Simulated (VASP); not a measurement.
# FeAs (Westerveldite) with PBEsol + U: from relaxation to properties, part 2 of 9

How well does PBEsol + U reproduce what experiment finds for FeAs (Westerveldite)? The cell is relaxed first, and properties follow on it. The start is a cell from a database of measured crystal structures.

VASP 6.6.1; PBEsol, DFT+U (Fe d 3 eV), spin-polarised from a ferromagnetic start; plane waves and PAW (Fe, As).

So far: The starting structure; Full relaxation (PBEsol + U).

The database entry behind the starting cell differs from later determinations by our own check (old inner coordinates), so it need not match the best structure at ambient conditions.

## 2. Full relaxation (PBEsol + U) (continued)

From OUTCAR (step 2):

```text
ion  position               nearest neighbor table
   1  0.990  0.750  0.190-   8 2.34   7 2.40   7 2.40   6 2.46   6 2.46   5 2.57   4 2.81   4 2.81
                             2 2.85   2 2.85
   2  0.010  0.250  0.810-   7 2.34   8 2.40   8 2.40   5 2.46   5 2.46   6 2.57   3 2.81   3 2.81
                             1 2.85   1 2.85
   3  0.510  0.250  0.690-   6 2.34   5 2.40   5 2.40   8 2.46   8 2.46   7 2.57   2 2.81   2 2.81
                             4 2.85   4 2.85
   4  0.490  0.750  0.310-   5 2.34   6 2.40   6 2.40   7 2.46   7 2.46   8 2.57   1 2.81   1 2.81
                             3 2.85   3 2.85
   5  0.800  0.750  0.580-   4 2.34   3 2.40   3 2.40   2 2.46   2 2.46   1 2.57   6 2.92   6 2.92

  LATTYP: Found a simple orthorhombic cell.
 ALAT       =     3.3730000000
 B/A-ratio  =     1.6125111177
 C/A-ratio  =     1.7871331159

 Subroutine GETGRP returns: Found  8 space group operations
 (whereof  2 operations were pure point group operations)

The static configuration has the point symmetry S_2 .
 The point group associated with its full space group is D_2h.

 Found     24 irreducible k-points:

   k-points           NKPTS =     24   k-points in BZ     NKDIM =     24   number of bands    NBANDS=     45

   dimension x,y,z NGX =    36 NGY =   24 NGZ =   40
   dimension x,y,z NGXF=    72 NGYF=   48 NGZF=   80

   ENCUT  =  400.0 eV  29.40 Ry    5.42 a.u.   8.87  5.50  9.83*2*pi/ulx,y,z

   NELECT =      52.0000    total number of electrons

 k-points in reciprocal lattice and weights: Automatic mesh
   0.00000000  0.00000000  0.00000000       0.014
   0.25000000  0.00000000  0.00000000       0.028
   0.50000000  0.00000000  0.00000000       0.014
   0.00000000  0.16666667  0.00000000       0.028
   0.25000000  0.16666667  0.00000000       0.056
   0.50000000  0.16666667  0.00000000       0.028
   0.00000000  0.33333333  0.00000000       0.028
   0.25000000  0.33333333  0.00000000       0.056
   0.50000000  0.33333333  0.00000000       0.028
[...]
0.25000000  0.50000000  0.33333333       0.056
   0.50000000  0.50000000  0.33333333       0.028

atom =   1  type =  1  l = 2

 onsite density matrix

spin component  1

  0.8853 -0.0044 -0.0000 -0.0000 -0.0000
 -0.0044  0.9034 -0.0000 -0.0000  0.0000
 -0.0000 -0.0000  0.9233  0.0130 -0.0026
 -0.0000 -0.0000  0.0130  0.9081  0.0114
 -0.0000  0.0000 -0.0026  0.0114  0.9317

spin component  2

  0.5539 -0.1723 -0.0000  0.0000  0.0000
 -0.1723  0.5687  0.0000  0.0000 -0.0000
 -0.0000  0.0000  0.2027 -0.0269 -0.0583
  0.0000  0.0000 -0.0269  0.2464  0.0234
  0.0000 -0.0000 -0.0583  0.0234  0.2053

 occupancies and eigenvectors

  o =  0.1456  v =  0.0000  0.0000  0.0000  0.0000  0.0000  0.0000 -0.0000  0.7214  0.0318  0.6918      0.0000  0.0000  0.0000  0.0000  0.0000  0.0000  0.0000  0.0000  0.0000  0.0000
  o =  0.2180  v =  0.0000  0.0000  0.0000  0.0000  0.0000  0.0000 -0.0000 -0.4153 -0.7795  0.4689      0.0000  0.0000  0.0000  0.0000  0.0000  0.0000  0.0000  0.0000  0.0000  0.0000
  o =  0.2908  v =  0.0000  0.0000  0.0000  0.0000  0.0000  0.0000  0.0000 -0.5542  0.6256  0.5491      0.0000  0.0000  0.0000  0.0000  0.0000  0.0000  0.0000  0.0000  0.0000  0.0000
  o =  0.3889  v =  0.0000  0.0000  0.0000  0.0000  0.0000 -0.7221 -0.6918 -0.0000  0.0000  0.0000      0.0000  0.0000  0.0000  0.0000  0.0000  0.0000  0.0000  0.0000  0.0000  0.0000
  o =  0.7338  v =  0.0000  0.0000  0.0000  0.0000  0.0000  0.6918 -0.7221 -0.0000  0.0000  0.0000      0.0000  0.0000  0.0000  0.0000  0.0000  0.0000  0.0000  0.0000  0.0000  0.0000
  o =  0.8843  v = -0.9749 -0.2225 -0.0000 -0.0000 -0.0000  0.0000  0.0000  0.0000  0.0000  0.0000      0.0000  0.0000  0.0000  0.0000  0.0000  0.0000  0.0000  0.0000  0.0000  0.0000
  o =  0.8970  v =  0.0000  0.0000 -0.4461  0.8397 -0.3097  0.0000  0.0000  0.0000  0.0000  0.0000      0.0000  0.0000  0.0000  0.0000  0.0000  0.0000  0.0000  0.0000  0.0000  0.0000
  o =  0.9044  v =  0.2225 -0.9749 -0.0000 -0.0000 -0.0000  0.0000  0.0000  0.0000  0.0000  0.0000      0.0000  0.0000  0.0000  0.0000  0.0000  0.0000  0.0000  0.0000  0.0000  0.0000
  o =  0.9291  v =  0.0000 -0.0000  0.8533  0.2947 -0.4301  0.0000  0.0000  0.0000  0.0000  0.0000      0.0000  0.0000  0.0000  0.0000  0.0000  0.0000  0.0000  0.0000  0.0000  0.0000
  o =  0.9369  v =  0.0000 -0.0000  0.2699  0.4561  0.8480  0.0000  0.0000  0.0000  0.0000  0.0000      0.0000  0.0000  0.0000  0.0000  0.0000  0.0000  0.0000  0.0000  0.0000  0.0000

atom =   2  type =  1  l = 2

 onsite density matrix

spin component  1

spin component  2

  0.5539 -0.1723  0.0000  0.0000 -0.0000
 -0.1723  0.5687  0.0000  0.0000 -0.0000
  0.0000  0.0000  0.2027 -0.0269 -0.0583
  0.0000  0.0000 -0.0269  0.2464  0.0234
 -0.0000 -0.0000 -0.0583  0.0234  0.2053

 occupancies and eigenvectors

  o =  0.1456  v =  0.0000  0.0000  0.0000  0.0000  0.0000  0.0000 -0.0000 -0.7214 -0.0318 -0.6918      0.0000  0.0000  0.0000  0.0000  0.0000  0.0000  0.0000  0.0000  0.0000  0.0000
  o =  0.2180  v =  0.0000  0.0000  0.0000  0.0000  0.0000  0.0000 -0.0000 -0.4153 -0.7795  0.4689      0.0000  0.0000  0.0000  0.0000  0.0000  0.0000  0.0000  0.0000  0.0000  0.0000
  o =  0.2908  v =  0.0000  0.0000  0.0000  0.0000  0.0000  0.0000  0.0000 -0.5542  0.6256  0.5491      0.0000  0.0000  0.0000  0.0000  0.0000  0.0000  0.0000  0.0000  0.0000  0.0000
  o =  0.3889  v =  0.0000  0.0000  0.0000  0.0000  0.0000 -0.7221 -0.6918  0.0000  0.0000 -0.0000      0.0000  0.0000  0.0000  0.0000  0.0000  0.0000  0.0000  0.0000  0.0000  0.0000
  o =  0.7338  v =  0.0000  0.0000  0.0000  0.0000  0.0000  0.6918 -0.7221  0.0000  0.0000 -0.0000      0.0000  0.0000  0.0000  0.0000  0.0000  0.0000  0.0000  0.0000  0.0000  0.0000
  o =  0.8843  v =  0.9749  0.2225  0.0000 -0.0000  0.0000  0.0000  0.0000  0.0000  0.0000  0.0000      0.0000  0.0000  0.0000  0.0000  0.0000  0.0000  0.0000  0.0000  0.0000  0.0000
  o =  0.8970  v =  0.0000  0.0000 -0.4461  0.8397 -0.3097  0.0000  0.0000  0.0000  0.0000  0.0000      0.0000  0.0000  0.0000  0.0000  0.0000  0.0000  0.0000  0.0000  0.0000  0.0000
  o =  0.9044  v =  0.2225 -0.9749 -0.0000  0.0000 -0.0000  0.0000  0.0000  0.0000  0.0000  0.0000      0.0000  0.0000  0.0000  0.0000  0.0000  0.0000  0.0000  0.0000  0.0000  0.0000
  o =  0.9291  v =  0.0000 -0.0000  0.8533  0.2947 -0.4301  0.0000  0.0000  0.0000  0.0000  0.0000      0.0000  0.0000  0.0000  0.0000  0.0000  0.0000  0.0000  0.0000  0.0000  0.0000
  o =  0.9369  v =  0.0000  0.0000 -0.2699 -0.4561 -0.8480  0.0000  0.0000  0.0000  0.0000  0.0000      0.0000  0.0000  0.0000  0.0000  0.0000  0.0000  0.0000  0.0000  0.0000  0.0000

atom =   3  type =  1  l = 2

 onsite density matrix

[...]
o =  0.9369  v =  0.0000 -0.0000 -0.2699  0.4561 -0.8480  0.0000  0.0000  0.0000  0.0000  0.0000      0.0000  0.0000  0.0000  0.0000  0.0000  0.0000  0.0000  0.0000  0.0000  0.0000

atom =   4  type =  1  l = 2

 onsite density matrix

spin component  1

spin component  2

 occupancies and eigenvectors

  o =  0.1456  v =  0.0000  0.0000  0.0000  0.0000  0.0000  0.0000  0.0000 -0.7214  0.0318 -0.6918      0.0000  0.0000  0.0000  0.0000  0.0000  0.0000  0.0000  0.0000  0.0000  0.0000
  o =  0.2180  v =  0.0000  0.0000  0.0000  0.0000  0.0000  0.0000  0.0000 -0.4153  0.7795  0.4689      0.0000  0.0000  0.0000  0.0000  0.0000  0.0000  0.0000  0.0000  0.0000  0.0000
  o =  0.2908  v =  0.0000  0.0000  0.0000  0.0000  0.0000  0.0000  0.0000 -0.5542 -0.6256  0.5491      0.0000  0.0000  0.0000  0.0000  0.0000  0.0000  0.0000  0.0000  0.0000  0.0000
  o =  0.3889  v =  0.0000  0.0000  0.0000  0.0000  0.0000 -0.7221  0.6918  0.0000 -0.0000  0.0000      0.0000  0.0000  0.0000  0.0000  0.0000  0.0000  0.0000  0.0000  0.0000  0.0000
  o =  0.7338  v =  0.0000  0.0000  0.0000  0.0000  0.0000 -0.6918 -0.7221 -0.0000  0.0000 -0.0000      0.0000  0.0000  0.0000  0.0000  0.0000  0.0000  0.0000  0.0000  0.0000  0.0000
  o =  0.8843  v =  0.9749 -0.2225  0.0000  0.0000  0.0000  0.0000  0.0000  0.0000  0.0000  0.0000      0.0000  0.0000  0.0000  0.0000  0.0000  0.0000  0.0000  0.0000  0.0000  0.0000
  o =  0.8970  v =  0.0000 -0.0000 -0.4461 -0.8397 -0.3097  0.0000  0.0000  0.0000  0.0000  0.0000      0.0000  0.0000  0.0000  0.0000  0.0000  0.0000  0.0000  0.0000  0.0000  0.0000
  o =  0.9044  v = -0.2225 -0.9749  0.0000  0.0000  0.0000  0.0000  0.0000  0.0000  0.0000  0.0000      0.0000  0.0000  0.0000  0.0000  0.0000  0.0000  0.0000  0.0000  0.0000  0.0000
  o =  0.9291  v =  0.0000 -0.0000 -0.8533  0.2947  0.4301  0.0000  0.0000  0.0000  0.0000  0.0000      0.0000  0.0000  0.0000  0.0000  0.0000  0.0000  0.0000  0.0000  0.0000  0.0000
  o =  0.9369  v =  0.0000 -0.0000 -0.2699  0.4561 -0.8480  0.0000  0.0000  0.0000  0.0000  0.0000      0.0000  0.0000  0.0000  0.0000  0.0000  0.0000  0.0000  0.0000  0.0000  0.0000

 average (electrostatic) potential at core
       1 -42.7263       2 -42.7263       3 -42.7263       4 -42.7263       5 -47.9781
       6 -47.9781       7 -47.9781       8 -47.9781

 E-fermi :   6.7671

 spin component 1
 k-point     1 :       0.0000    0.0000    0.0000
  band No.  band energies     occupation
    ...
     26       3.8101      1.00000
     27       3.9960      1.00000
     28       4.6465      1.00000
     29       5.0855      1.00000
     30       5.6242      1.00000
     31       8.4577      0.00000
     32       8.5955      0.00000
     33       8.9193      0.00000
     34       8.9522      0.00000
     35       9.1017      0.00000
    ...

 k-point     2 :       0.2500    0.0000    0.0000
  band No.  band energies     occupation
    ...
     25       3.7798      1.00000
     26       3.8117      1.00000
     27       3.8160      1.00000
     28       5.4850      1.00000
     29       5.6903      1.00000
     30       6.7741      0.42238
     31       7.0426      0.00000
     32       8.2381      0.00000
     33       8.5078      0.00000
     34       8.9497      0.00000
    ...

 k-point     3 :       0.5000    0.0000    0.0000
  band No.  band energies     occupation
    ...
     24       3.3015      1.00000
     25       3.8175      1.00000
     26       3.8175      1.00000
     27       4.9069      1.00000
     28       4.9069      1.00000
     29       6.9707      0.00000
     30       6.9707      0.00000
     31       7.0946      0.00000
     32       7.0946      0.00000
     33       8.4937      0.00000
    ...

 k-point     4 :       0.0000    0.1667    0.0000
  band No.  band energies     occupation
    ...
     27       4.2203      1.00000
     28       4.2960      1.00000
     29       5.3869      1.00000
     30       5.6379      1.00000
     31       6.4331      1.00000
     32       7.2099      0.00000
     33       7.8193      0.00000
     34       8.8477      0.00000
     35       8.9248      0.00000
     36       9.7812      0.00000
    ...

 k-point     5 :       0.2500    0.1667    0.0000
  band No.  band energies     occupation
    ...
     26       3.6802      1.00000
     27       4.0438      1.00000
     28       4.3259      1.00000
     29       5.8790      1.00000
     30       6.2808      1.00000
     31       6.9696      0.00000
     32       7.0767      0.00000
     33       7.5259      0.00000
     34       7.8028      0.00000
     35       9.1074      0.00000
    ...

 k-point     6 :       0.5000    0.1667    0.0000
  band No.  band energies     occupation
    ...
     26       3.7362      1.00000
     27       4.8685      1.00000
     28       4.8685      1.00000
     29       5.3867      1.00000
     30       5.3867      1.00000
     31       7.4349      0.00000
     32       7.4349      0.00000
     33       8.0600      0.00000
     34       8.0600      0.00000
     35       8.8811      0.00000
    ...

  Total        0.0301991     -0.0106775      0.0263573      0.0000000      0.0000000      0.0000000
  in kB        0.4108083     -0.1452496      0.3585464      0.0000000      0.0000000      0.0000000
  external PRESSURE =       0.2080350 kB  Pullay stress =       0.0000000 kB

  energy-cutoff  :      400.00
  volume of cell :      117.78
      direct lattice vectors                 reciprocal lattice vectors
     5.781889111  0.000000000  0.000000000     0.172953853 -0.000000000  0.000000000
     0.000000000  3.419554354  0.000000000    -0.000000000  0.292435767  0.000000000
     0.000000000  0.000000000  5.956988724     0.000000000  0.000000000  0.167870051

 POSITION                                       TOTAL-FORCE (eV/Angst)
 -----------------------------------------------------------------------------------
      5.71742      2.56467      1.06174         0.003997      0.000000     -0.005869
      0.06447      0.85489      4.89524        -0.003997     -0.000000      0.005869
      2.95542      0.85489      4.04024        -0.003997     -0.000000     -0.005869
      2.82647      2.56467      1.91675         0.003997      0.000000      0.005869
      4.70662      2.56467      3.47243         0.002663      0.000000     -0.000253
      1.07527      0.85489      2.48455        -0.002663     -0.000000      0.000253
      3.96621      0.85489      0.49394        -0.002663     -0.000000     -0.000253
      1.81568      2.56467      5.46305         0.002663      0.000000      0.000253
 -----------------------------------------------------------------------------------
    total drift:                                0.000000      0.000000      0.000000

  FREE ENERGIE OF THE ION-ELECTRON SYSTEM (eV)
  ---------------------------------------------------
  free  energy   TOTEN  =       -47.3432725645 eV

  energy  without entropy=      -47.3389181831  energy(sigma->0) =      -47.34109537

 reached required accuracy - stopping structural energy minimisation

 total charge
# of ion       s       p       d       tot
------------------------------------------
    1        0.383   0.468   6.301   7.153
    2        0.383   0.468   6.301   7.153
    3        0.383   0.468   6.301   7.153
    4        0.383   0.468   6.301   7.153
    5        1.249   1.480   0.071   2.800
    6        1.249   1.480   0.071   2.800
    7        1.249   1.480   0.071   2.800
    8        1.249   1.480   0.071   2.800
--------------------------------------------------
tot          6.528   7.795  25.489  39.812

 magnetization (x)
# of ion       s       p       d       tot
------------------------------------------
    1        0.019   0.009   2.774   2.802
    2        0.019   0.009   2.774   2.802
    3        0.019   0.009   2.774   2.802
    4        0.019   0.009   2.774   2.802
    5        0.027  -0.124  -0.003  -0.100
    6        0.027  -0.124  -0.003  -0.100
    7        0.027  -0.124  -0.003  -0.100
    8        0.027  -0.124  -0.003  -0.100
--------------------------------------------------
tot          0.183  -0.459  11.082  10.806

[... 6 further parts left out ...]
```

The magnetic state follows from one typed start and may not be the lowest. Experiment finds antiferromagnetic order in this phase (below 69.6 K, arxiv:1012.5311), so this ferromagnetic run describes another state. The k-mesh is coarse for a metal. A U on the itinerant d states of such a compound is hard to justify; it moves the bands at the Fermi level and favours large moments. The PAW data sets were made with PBE, which is usual practice but a small mismatch for other functionals. The run keeps the 8 symmetry operations of its start, so it cannot find a distortion of lower symmetry.

Relaxation path:

```tsv
step	energy less that of the first step (eV)	largest force (eV/Å)	pressure (GPa)	volume (Å³)
1	0.0000	0.7252	5.68	110.59
2	-0.1403	0.1903	-2.53	118.61
3	-0.1457	0.2354	-0.99	116.68
4	-0.1454	0.2343	-0.82	116.52
5	-0.1718	0.1987	0.16	115.86
6	-0.1863	0.3028	1.14	114.60
7	-0.2045	0.2277	1.20	114.87
8	-0.2170	0.2166	0.67	115.68
9	-0.2315	0.1740	0.63	116.38
10	-0.2497	0.0669	-0.32	118.12
11	-0.2538	0.0433	-0.06	117.83
12	-0.2556	0.0423	0.23	117.52
13	-0.2557	0.0424	0.26	117.48
14	-0.2564	0.0178	-0.08	117.89
15	-0.2564	0.0177	-0.11	117.89
16	-0.2566	0.0155	-0.03	117.82
17	-0.2566	0.0172	0.02	117.76
18	-0.2567	0.0071	0.02	117.78
```

```tsv
conventional cell, symmetrised	before	after	change
a (Å)	5.439	5.782	+6.3 %
b (Å)	3.373	3.420	+1.4 %
c (Å)	6.028	5.957	-1.2 %
volume (Å³/atom)	13.82	14.72	+6.5 %
```

The atoms that moved most (Å, as changes of fractional coordinates times the final cell):

```tsv
atom	dx	dy	dz	length
As6	-0.081	0.000	-0.017	0.083
As8	0.081	0.000	-0.017	0.083
As7	-0.081	0.000	0.017	0.083
As5	0.081	0.000	0.017	0.083
Fe1	-0.007	0.000	-0.070	0.070
Fe2	0.007	0.000	0.070	0.070
Fe4	-0.007	0.000	0.070	0.070
Fe3	0.007	0.000	-0.070	0.070
```

Final coordinates:

```
Fe As
1.0
     5.78189    0.00000    0.00000
     0.00000    3.41955    0.00000
     0.00000    0.00000    5.95699
Fe As
4 4
Cartesian
  5.7174 2.5647 1.0617
  0.0645 0.8549 4.8952
  2.9554 0.8549 4.0402
  2.8265 2.5647 1.9167
  4.7066 2.5647 3.4724
  1.0753 0.8549 2.4846
  3.9662 0.8549 0.4939
  1.8157 2.5647 5.4630
```

Numbers from this step:

- electrons: 52
- bands: 45
- irreducible k-points: 24
- symmetry operations: 8
- free energy (TOTEN): -47.34 eV
- energy at zero smearing: -47.34 eV
- Fermi energy: 6.767 eV
- pressure: 0.02080 GPa
- moment of the cell, from the last line of the log: 10.46 μB
- metallic: yes
- SCF cycles over all ionic steps: 610

Spin moment in the PAW sphere by atom:

```tsv
atom	spin moment in the PAW sphere (μB)
Fe1	2.80
Fe2	2.80
Fe3	2.80
Fe4	2.80
As5	-0.10
As6	-0.10
As7	-0.10
As8	-0.10
```

It ends with a largest force of 0.007 eV/Å and a pressure of 0.02 GPa. The volume lies +6.5 % from that of the database's start.

Measured cost of this study's runs, whether or not they are used above (VASP, PBEsol+U, spin-polarised, FeAs, 8 atoms, cutoff 400 eV), all on 4 MPI ranks of AMD EPYC 9R14 (Zen 4), shared host:

| run | k-mesh | wall time |
| --- | --- | --- |
| cell relaxation | 4×6×3 | 25 min |
| cell relaxation | 4×6×4 | 9.1 min |
| SCF | 4×6×4 | 2 min |
| SCF and bands | 4×6×4 | 5.1 min |
| SCF and DOS | 5×8×5 | 3.6 min |
| finite displacements | 5×9×5 | 55 min |
| SCF and field gradients | 4×6×4 | 2.1 min |

(Part 2 of 9 ends here.)

[Lines on the potential files, build, host, timing and source positions are cut from VASP's logs without a mark.]

[Logs are printed without paths, hosts, clocks, repeated set-up lines and the standing remarks that a program may print on its own settings, such as how far it seeks lower states.]

[Hosts, paths, dates, database ids (printed as entryN), source tags and the programs' standing remarks are cut or masked in the printed files.]

[A measured line is paired with the nearest computed mode of its activity, which favours agreement.]

[In band tables of VASP the shares of atoms and orbitals are scaled to a sum of 1 inside the atoms' spheres.]
